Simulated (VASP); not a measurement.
# CeO2: structure and properties in VASP, part 4 of 11

What structure and properties does PBE + U give CeO2, and how near are they to the measured ones? The start is a cell from a database of measured crystal structures.

VASP 6.6.1, plane waves and PAW; the level of theory is named at each step.

Still holding for the runs below: DFT+U on an f shell has many metastable occupations, and no search among them was made.

So far, gap on the k-mesh (eV): step 2 (full relaxation (PBE + U)) 2.37; step 3 (second relaxation) 2.37.

### Step 5. Band structure (PBE + U)

Level of this step: PBE, DFT+U (Ce f 5 eV), spin-polarised from a ferromagnetic start (one magnetic atom a cell); plane waves and PAW (Ce, O) (VASP).

The mesh alone shows little of the dispersion and can miss band extrema, so KPOINTS_OPT adds a path through the symmetry points after the self-consistent cycle.

The input, INCAR:

```
SYSTEM = CeO2
PREC = Accurate
ENCUT = 520
EDIFF = 1E-06
NELM = 100
ISMEAR = 0
SIGMA = 0.05
LREAL = .FALSE.
ALGO = Normal
GGA = PE
NBANDS = 26
ISPIN = 2
MAGMOM = 1 0 0
LDAU = .TRUE.
LDAUTYPE = 2
LDAUL = 3 -1
LDAUU = 5 0
LDAUJ = 0 0
LDAUPRINT = 1
LASPH = .TRUE.
LMAXMIX = 6
LORBIT = 11
LWAVE = .FALSE.
LCHARG = .FALSE.
KPAR = 2
```

The input, POSCAR:

```
CeO2
1.0
    0.0000000000      2.7505831653      2.7505831653
    2.7505831653      0.0000000000      2.7505831653
    2.7505831653      2.7505831653      0.0000000000
Ce O
1 2
Direct
    0.0000000000      0.0000000000      0.0000000000
    0.2500000000      0.2500000000      0.2500000000
    0.7500000000      0.7500000000      0.7500000000
```

The input, KPOINTS:

```
Automatic mesh
0
Gamma
6 6 6
0 0 0
```

The input, KPOINTS_OPT:

```
Line mode
16
Line-mode
Reciprocal
  0.00000000   0.00000000   0.00000000 GAMMA
  0.50000000   0.00000000   0.50000000 X

  0.50000000   0.00000000   0.50000000 X
  0.50000000   0.25000000   0.75000000 W

  0.50000000   0.25000000   0.75000000 W
  0.37500000   0.37500000   0.75000000 K

  0.37500000   0.37500000   0.75000000 K
  0.00000000   0.00000000   0.00000000 GAMMA

  0.00000000   0.00000000   0.00000000 GAMMA
  0.50000000   0.50000000   0.50000000 L

  0.50000000   0.50000000   0.50000000 L
  0.62500000   0.25000000   0.62500000 U

  0.62500000   0.25000000   0.62500000 U
  0.50000000   0.25000000   0.75000000 W

  0.50000000   0.25000000   0.75000000 W
  0.50000000   0.50000000   0.50000000 L

  0.50000000   0.50000000   0.50000000 L
  0.37500000   0.37500000   0.75000000 K

  0.62500000   0.25000000   0.62500000 U
  0.50000000   0.00000000   0.50000000 X
```

The projector-augmented-wave data sets are Ce and O (PBE family, release 64).

On the command line:

```sh
$ mpirun -np 2 vasp_std
```

The log of the run:

```text
[... set-up lines as in an earlier step ...]
 entering main loop
       N       E                     dE             d eps       ncg     rms          rms(c)
DAV:   1     0.218203730200E+03    0.21820E+03   -0.10467E+04  1808   0.115E+03
DAV:   2    -0.502080283945E+01   -0.22322E+03   -0.17569E+03  1802   0.246E+02
DAV:   3    -0.303769557332E+02   -0.25356E+02   -0.24641E+02  2066   0.992E+01
DAV:   4    -0.310560021055E+02   -0.67905E+00   -0.67525E+00  2440   0.145E+01
DAV:   5    -0.310965430923E+02   -0.40541E-01   -0.40440E-01  2536   0.225E+00    0.240E+01
DAV:   6    -0.251547229998E+02    0.59418E+01   -0.24191E+01  2306   0.340E+01    0.106E+01
DAV:   7    -0.248955854812E+02    0.25914E+00   -0.50561E+00  2302   0.344E+01    0.125E+01
DAV:   8    -0.246054436132E+02    0.29014E+00   -0.77551E-01  2146   0.589E+00    0.909E+00
DAV:   9    -0.246605749616E+02   -0.55131E-01   -0.19944E+00  2036   0.145E+01    0.737E+00
DAV:  10    -0.243810787356E+02    0.27950E+00   -0.39751E-01  2554   0.661E+00    0.317E+00
DAV:  11    -0.243838241589E+02   -0.27454E-02   -0.14761E-02  1782   0.739E-01    0.313E+00
DAV:  12    -0.243329980314E+02    0.50826E-01   -0.41663E-02  2168   0.241E+00    0.108E+00
DAV:  13    -0.243260359802E+02    0.69621E-02   -0.18458E-02  2468   0.111E+00    0.269E-01
DAV:  14    -0.243261206531E+02   -0.84673E-04   -0.10617E-03  1914   0.187E-01    0.276E-01
DAV:  15    -0.243257120123E+02    0.40864E-03   -0.19972E-04  2454   0.124E-01    0.212E-01
DAV:  16    -0.243256113974E+02    0.10061E-03   -0.44136E-03  1964   0.712E-01    0.226E-01
DAV:  17    -0.243253332712E+02    0.27813E-03   -0.36874E-04  2430   0.147E-01    0.143E-01
DAV:  18    -0.243253523239E+02   -0.19053E-04   -0.37982E-05  2206   0.458E-02    0.141E-01
DAV:  19    -0.243251472089E+02    0.20511E-03   -0.18157E-04  2434   0.128E-01    0.609E-02
DAV:  20    -0.243251041568E+02    0.43052E-04   -0.76465E-05  2332   0.840E-02    0.229E-02
DAV:  21    -0.243251016296E+02    0.25272E-05   -0.13330E-05  2364   0.327E-02    0.437E-03
DAV:  22    -0.243251020856E+02   -0.45595E-06   -0.19200E-06  1802   0.108E-02
   1 F= -.24325102E+02 E0= -.24325102E+02  d E =-.114868E-21  mag=     0.0000
 Start KPOINTS_OPT (optional k-point list driver)
k-point batch [1-16\160]
       N       E                     dE             ncg
DAV:   1     0.150807385654E+04   -0.61679E+04     1776
DAV:   2    -0.152920164239E+04   -0.30373E+04     1768
DAV:   3    -0.194996117670E+04   -0.42076E+03     2002
DAV:   4    -0.196243536026E+04   -0.12474E+02     2488
DAV:   5    -0.196290712941E+04   -0.47177E+00     2494
DAV:   6    -0.196291277974E+04   -0.56503E-02     2464
DAV:   7    -0.196291282732E+04   -0.47587E-04     2286
DAV:   8    -0.196291282830E+04   -0.97676E-06     1486
[...]
k-point batch [145-160\160]
       N       E                     dE             ncg
DAV:   1     0.146588345991E+04   -0.13524E+05     1762
DAV:   2    -0.148194889076E+04   -0.29478E+04     1792
DAV:   3    -0.189485563370E+04   -0.41291E+03     2132
DAV:   4    -0.190731826010E+04   -0.12463E+02     2360
DAV:   5    -0.190792912147E+04   -0.61086E+00     2606
DAV:   6    -0.190793876216E+04   -0.96407E-02     2336
DAV:   7    -0.190793882524E+04   -0.63081E-04     2504
DAV:   8    -0.190793882758E+04   -0.23453E-05     1434
DAV:   9    -0.190793882767E+04   -0.91766E-07     1098
```

Run time: 3.3 min. Hardware: 2 MPI ranks of AMD EPYC 7R43, shared host; peak memory 0.38 GiB; 6.6 min of CPU time.

Parts of OUTCAR (step 5):

```text
   k-points           NKPTS =     16   k-points in BZ     NKDIM =     16   number of bands    NBANDS=     26

   NELECT =      24.0000    total number of electrons

atom =   1  type =  1  l = 3

 onsite density matrix

spin component  1

  0.0386 -0.0000  0.0103  0.0000  0.0000  0.0000  0.0000
 -0.0000  0.1384  0.0000  0.0000 -0.0000  0.0000  0.0000
  0.0103  0.0000  0.0333 -0.0000 -0.0000 -0.0000  0.0000
  0.0000  0.0000 -0.0000  0.0466 -0.0000 -0.0000  0.0000
  0.0000 -0.0000 -0.0000 -0.0000  0.0333 -0.0000 -0.0103
  0.0000  0.0000 -0.0000 -0.0000 -0.0000  0.0253 -0.0000
  0.0000  0.0000  0.0000  0.0000 -0.0103 -0.0000  0.0386

spin component  2

 occupancies and eigenvectors

  o =  0.0253  v =  0.0000  0.0000  0.0000  0.0000  0.0000  0.0000  0.0000 -0.0281  0.0000  0.0363  0.0000  0.7897 -0.0004  0.6117      0.0000  0.0000  0.0000  0.0000  0.0000  0.0000  0.0000  0.0000  0.0000  0.0000  0.0000  0.0000  0.0000  0.0000
  o =  0.0253  v =  0.0000  0.0000  0.0000  0.0000  0.0000  0.0000  0.0000 -0.6117  0.0000  0.7897  0.0000 -0.0363  0.0006 -0.0281      0.0000  0.0000  0.0000  0.0000  0.0000  0.0000  0.0000  0.0000  0.0000  0.0000  0.0000  0.0000  0.0000  0.0000
  o =  0.0253  v =  0.0000  0.0000  0.0000  0.0000  0.0000  0.0000  0.0000 -0.0004 -0.0000  0.0005 -0.0000 -0.0004 -1.0000 -0.0003      0.0000  0.0000  0.0000  0.0000  0.0000  0.0000  0.0000  0.0000  0.0000  0.0000  0.0000  0.0000  0.0000  0.0000
  o =  0.0253  v = -0.0211  0.0000  0.0273  0.0000  0.7901  0.0033  0.6120  0.0000  0.0000  0.0000  0.0000  0.0000  0.0000  0.0000      0.0000  0.0000  0.0000  0.0000  0.0000  0.0000  0.0000  0.0000  0.0000  0.0000  0.0000  0.0000  0.0000  0.0000
  o =  0.0253  v = -0.6120  0.0000  0.7901  0.0000 -0.0273  0.0007 -0.0211  0.0000  0.0000  0.0000  0.0000  0.0000  0.0000  0.0000      0.0000  0.0000  0.0000  0.0000  0.0000  0.0000  0.0000  0.0000  0.0000  0.0000  0.0000  0.0000  0.0000  0.0000
  o =  0.0253  v = -0.0005  0.0000  0.0007 -0.0000  0.0026 -1.0000  0.0020  0.0000  0.0000  0.0000  0.0000  0.0000  0.0000  0.0000      0.0000  0.0000  0.0000  0.0000  0.0000  0.0000  0.0000  0.0000  0.0000  0.0000  0.0000  0.0000  0.0000  0.0000
  o =  0.0466  v =  0.0000  0.0000  0.0000  0.0000  0.0000  0.0000  0.0000  0.7904  0.0000  0.6122 -0.0006  0.0130  0.0000 -0.0167      0.0000  0.0000  0.0000  0.0000  0.0000  0.0000  0.0000  0.0000  0.0000  0.0000  0.0000  0.0000  0.0000  0.0000
  o =  0.0466  v =  0.0000  0.0000  0.0000  0.0000  0.0000  0.0000  0.0000 -0.0167  0.0000 -0.0130  0.0033  0.6122  0.0000 -0.7904      0.0000  0.0000  0.0000  0.0000  0.0000  0.0000  0.0000  0.0000  0.0000  0.0000  0.0000  0.0000  0.0000  0.0000
  o =  0.0466  v =  0.0000  0.0000  0.0000  0.0000  0.0000  0.0000  0.0000  0.0005  0.0000  0.0004  1.0000 -0.0020 -0.0000  0.0026      0.0000  0.0000  0.0000  0.0000  0.0000  0.0000  0.0000  0.0000  0.0000  0.0000  0.0000  0.0000  0.0000  0.0000
  o =  0.0466  v =  0.7903  0.0000  0.6122 -0.0009  0.0157  0.0000 -0.0202  0.0000  0.0000  0.0000  0.0000  0.0000  0.0000  0.0000      0.0000  0.0000  0.0000  0.0000  0.0000  0.0000  0.0000  0.0000  0.0000  0.0000  0.0000  0.0000  0.0000  0.0000
  o =  0.0466  v = -0.0202  0.0000 -0.0157  0.0001  0.6122 -0.0000 -0.7903  0.0000  0.0000  0.0000  0.0000  0.0000  0.0000  0.0000      0.0000  0.0000  0.0000  0.0000  0.0000  0.0000  0.0000  0.0000  0.0000  0.0000  0.0000  0.0000  0.0000  0.0000
  o =  0.0466  v =  0.0007 -0.0000  0.0006  1.0000 -0.0000 -0.0000  0.0000  0.0000  0.0000  0.0000  0.0000  0.0000  0.0000  0.0000      0.0000  0.0000  0.0000  0.0000  0.0000  0.0000  0.0000  0.0000  0.0000  0.0000  0.0000  0.0000  0.0000  0.0000
  o =  0.1384  v =  0.0000  0.0000  0.0000  0.0000  0.0000  0.0000  0.0000 -0.0000  1.0000 -0.0000  0.0000 -0.0000 -0.0000 -0.0000      0.0000  0.0000  0.0000  0.0000  0.0000  0.0000  0.0000  0.0000  0.0000  0.0000  0.0000  0.0000  0.0000  0.0000
  o =  0.1384  v = -0.0000  1.0000 -0.0000  0.0000 -0.0000  0.0000 -0.0000  0.0000  0.0000  0.0000  0.0000  0.0000  0.0000  0.0000      0.0000  0.0000  0.0000  0.0000  0.0000  0.0000  0.0000  0.0000  0.0000  0.0000  0.0000  0.0000  0.0000  0.0000

 E-fermi :   5.3690

 spin component 1
 k-point     1 :       0.0000    0.0000    0.0000
  band No.  band energies     occupation
    ...
      8       1.3843      1.00000
      9       1.3843      1.00000
     10       4.7387      1.00000
     11       4.7387      1.00000
     12       4.7387      1.00000
     13       7.5460      0.00000
     14       7.8951      0.00000
     15       7.8951      0.00000
     16       7.8951      0.00000
     17       8.2593      0.00000
    ...

 k-point     2 :       0.1667    0.0000    0.0000
  band No.  band energies     occupation
    ...
      8       1.6203      1.00000
      9       2.0145      1.00000
     10       4.4514      1.00000
     11       4.5977      1.00000
     12       4.5977      1.00000
     13       7.5757      0.00000
     14       7.8569      0.00000
     15       7.8569      0.00000
     16       7.8972      0.00000
     17       8.0721      0.00000
    ...

  Total        0.0060853      0.0060853      0.0060853      0.0000000      0.0000000      0.0000000
  in kB        0.2342528      0.2342528      0.2342528      0.0000000      0.0000000      0.0000000
  external PRESSURE =       0.2342528 kB  Pullay stress =       0.0000000 kB

 POSITION                                       TOTAL-FORCE (eV/Angst)
 -----------------------------------------------------------------------------------
      0.00000      0.00000      0.00000         0.000000      0.000000     -0.000000
      1.37529      1.37529      1.37529         0.000000      0.000000      0.000000
      4.12587      4.12587      4.12587        -0.000000     -0.000000     -0.000000
 -----------------------------------------------------------------------------------
    total drift:                                0.000000     -0.000000      0.000000

  FREE ENERGIE OF THE ION-ELECTRON SYSTEM (eV)
  ---------------------------------------------------
  free  energy   TOTEN  =       -24.3251020856 eV

  energy  without entropy=      -24.3251020856  energy(sigma->0) =      -24.32510209

 magnetization (x)
# of ion       s       p       d       f       tot
--------------------------------------------------
    1       -0.000  -0.000   0.000   0.000  -0.000
    2        0.000  -0.000   0.000   0.000  -0.000
    3        0.000  -0.000   0.000   0.000  -0.000
--------------------------------------------------
tot         -0.000  -0.000   0.000   0.000  -0.000

[... 8 parts as in an earlier step ...]

[... 11 further parts left out ...]
```

Spin-orbit coupling is off here; with elements this heavy it splits and shifts levels by tenths of an eV or more.

This step gave:

```yaml
bands: 26
fermi_energy: 5.369 eV
pressure: 0.02343 GPa
least_gap_on_mesh_and_path: 2.249 eV
least_direct_gap_on_mesh_and_path: 2.430 eV
valence_top_at_k: 0.25, 0.25, 0.5
least_direct_gap_at_k: 0.275, 0.275, 0.55
```

Both spin channels agree. The electronic bands at the labelled points (eV, zero at the valence-band top; v1 is the highest filled band, c1 the lowest empty one):

| point | v4 | v3 | v2 | v1 | c1 | c2 | c3 | c4 |
| --- | --- | --- | --- | --- | --- | --- | --- | --- |
| Γ | -3.77 | -0.41 | -0.41 | -0.41 | 2.39 | 2.74 | 2.74 | 2.74 |
| 0.53 of the way | -2.55 | -2.07 | -0.18 | -0.18 | 2.54 | 2.59 | 2.69 | 2.69 |
| X | -1.27 | -0.80 | -0.80 | -0.45 | 2.48 | 2.48 | 2.49 | 2.60 |
| 0.47 of the way | -1.23 | -0.89 | -0.76 | -0.49 | 2.44 | 2.49 | 2.55 | 2.61 |
| W | -1.09 | -1.09 | -0.69 | -0.56 | 2.39 | 2.53 | 2.53 | 2.77 |
| 0.47 of the way | -1.24 | -1.20 | -0.59 | -0.50 | 2.39 | 2.52 | 2.56 | 2.69 |
| K | -1.38 | -1.35 | -0.60 | -0.37 | 2.40 | 2.51 | 2.59 | 2.63 |
| 0.47 of the way | -1.95 | -1.53 | -1.15 | -0.05 | 2.53 | 2.53 | 2.65 | 2.76 |
| Γ | -3.77 | -0.41 | -0.41 | -0.41 | 2.39 | 2.74 | 2.74 | 2.74 |
| 0.47 of the way | -2.65 | -0.88 | -0.64 | -0.64 | 2.45 | 2.66 | 2.66 | 2.75 |
| L | -1.29 | -1.26 | -0.72 | -0.72 | 2.25 | 2.56 | 2.56 | 2.75 |
| 0.47 of the way | -1.95 | -1.07 | -0.87 | -0.29 | 2.31 | 2.55 | 2.59 | 2.74 |
| U | -1.38 | -1.35 | -0.60 | -0.37 | 2.40 | 2.51 | 2.59 | 2.63 |
| 0.47 of the way | -1.26 | -1.22 | -0.59 | -0.47 | 2.40 | 2.52 | 2.56 | 2.68 |
| W | -1.09 | -1.09 | -0.69 | -0.56 | 2.39 | 2.53 | 2.53 | 2.77 |
| 0.53 of the way | -2.06 | -1.03 | -0.87 | -0.27 | 2.33 | 2.54 | 2.60 | 2.73 |
| L | -1.29 | -1.26 | -0.72 | -0.72 | 2.25 | 2.56 | 2.56 | 2.75 |
| 0.47 of the way | -1.95 | -1.07 | -0.87 | -0.29 | 2.31 | 2.55 | 2.59 | 2.74 |
| K | -1.38 | -1.35 | -0.60 | -0.37 | 2.40 | 2.51 | 2.59 | 2.63 |
| jump to U | -1.38 | -1.35 | -0.60 | -0.37 | 2.40 | 2.51 | 2.59 | 2.63 |
| 0.53 of the way | -1.29 | -0.94 | -0.69 | -0.47 | 2.45 | 2.49 | 2.53 | 2.60 |
| X | -1.27 | -0.80 | -0.80 | -0.45 | 2.48 | 2.48 | 2.49 | 2.60 |

Of the projections kept (Ce, O), the largest for each band there; the rest of the weight can lie on other orbitals:

| point | v4 | v3 | v2 | v1 | c1 | c2 | c3 | c4 |
| --- | --- | --- | --- | --- | --- | --- | --- | --- |
| Γ | O 0.71 | O 0.77 | O 0.77 | O 0.77 | Ce 0.99 | Ce 1.00 | Ce 1.00 | Ce 1.00 |
| X | O 0.78 | O 0.84 | O 0.84 | O 0.71 | Ce 1.00 | Ce 1.00 | Ce 1.00 | Ce 1.00 |
| W | O 0.80 | O 0.80 | O 0.83 | O 0.72 | Ce 0.99 | Ce 1.00 | Ce 1.00 | Ce 0.97 |
| K | O 0.80 | O 0.78 | O 0.73 | O 0.85 | Ce 1.00 | Ce 1.00 | Ce 0.99 | Ce 0.99 |
| Γ | O 0.71 | O 0.77 | O 0.77 | O 0.77 | Ce 0.99 | Ce 1.00 | Ce 1.00 | Ce 1.00 |
| L | O 0.76 | O 0.91 | O 0.78 | O 0.78 | Ce 1.00 | Ce 1.00 | Ce 1.00 | Ce 1.00 |

The path lowers the gap by 0.12 eV against the mesh alone, so a band edge lies off the mesh.

(Continued in part 5 of 11.)

[Lines on the potential files, build, host, timing and source positions are cut from VASP's logs without a mark.]

[Logs are printed without paths, hosts, clocks, repeated set-up lines and the standing remarks that a program may print on its own settings, such as how far it seeks lower states.]

[Hosts, paths, dates, database ids (printed as entryN), source tags and the programs' standing remarks are cut or masked in the printed files.]

[A measured line is paired with the nearest computed mode of its activity, which favours agreement.]

[In band tables of VASP the shares of atoms and orbitals are scaled to a sum of 1 inside the atoms' spheres.]
